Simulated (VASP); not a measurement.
Set up this calculation in VASP 6.6.1, as the native input.

* Task: relaxation of the atoms
* Functional: PBEsol
* Potentials or basis: VASP PAW PBE potentials, release 64 (Hg, Li_sv)
* Cutoff: 520 eV
* k mesh: 6 × 6 × 1
* Occupations: fermi-dirac, width 0.05 eV
* Spin: no spin polarisation
* Dipole correction: yes
* Atoms held fixed (from 0): [0, 4, 1, 5]
* Further INCAR settings: ALGO = Normal; EDIFF = 1e-06; IBRION = 2; EDIFFG = -0.02; NSW = 40

The structure of LiHg lies in POSCAR:

```
LiHg
1.0
    3.2870000000      0.0000000000      0.0000000000
    0.0000000000      3.2870000000      0.0000000000
    0.0000000000      0.0000000000     26.5045000000
Hg Li
4 4
Selective dynamics
Direct
    0.5000000000      0.5000000000      0.2829708163  F F F
    0.5000000000      0.5000000000      0.4069874927  F F F
    0.5000000000      0.5000000000      0.5310041691  T T T
    0.5000000000      0.5000000000      0.6550208455  T T T
    0.0000000000      0.0000000000      0.3449791545  F F F
    0.0000000000      0.0000000000      0.4689958309  F F F
    0.0000000000      0.0000000000      0.5930125073  T T T
    0.0000000000      0.0000000000      0.7170291837  T T T
```

These files were run (other wordings do the same):

INCAR

```
SYSTEM = LiHg
PREC = Accurate ; ENCUT = 520
EDIFF = 1E-6 ; ISMEAR = -1
SIGMA = 0.05 ; LREAL = .False.
LASPH = .True. ; NELM = 60
ALGO = Normal ; ISIF = 2
LWAVE = .False. ; LCHARG = .False.
LDIPOL = .True. ; IDIPOL = 3
DIPOL = 0.5 0.5 0.500 ; GGA = PS
IBRION = 2 ; NSW = 40
EDIFFG = -0.02
```

KPOINTS

```
regular mesh
0
Gamma
  6 6 1
  0 0 0
```

Potentials or basis: VASP PAW PBE potentials, release 64 (Hg, Li_sv).

Launch:

```sh
$ cat potpaw_PBE.64/Hg/POTCAR potpaw_PBE.64/Li_sv/POTCAR > POTCAR
$ mpirun -np 1 vasp_std > vasp.out
```

It gave:

```yaml
Energy_gained_by_relaxing: 0.8 meV/atom
Ionic_steps: 7
Band_gap_on_the_k_mesh: none (metal or under the smearing width)
```

It took 7.8 min on 1 thread of Intel(R) Xeon(R) Platinum 8375C CPU @ 2.90GHz (Ice Lake), on a shared host, peak memory 0.39 GiB.
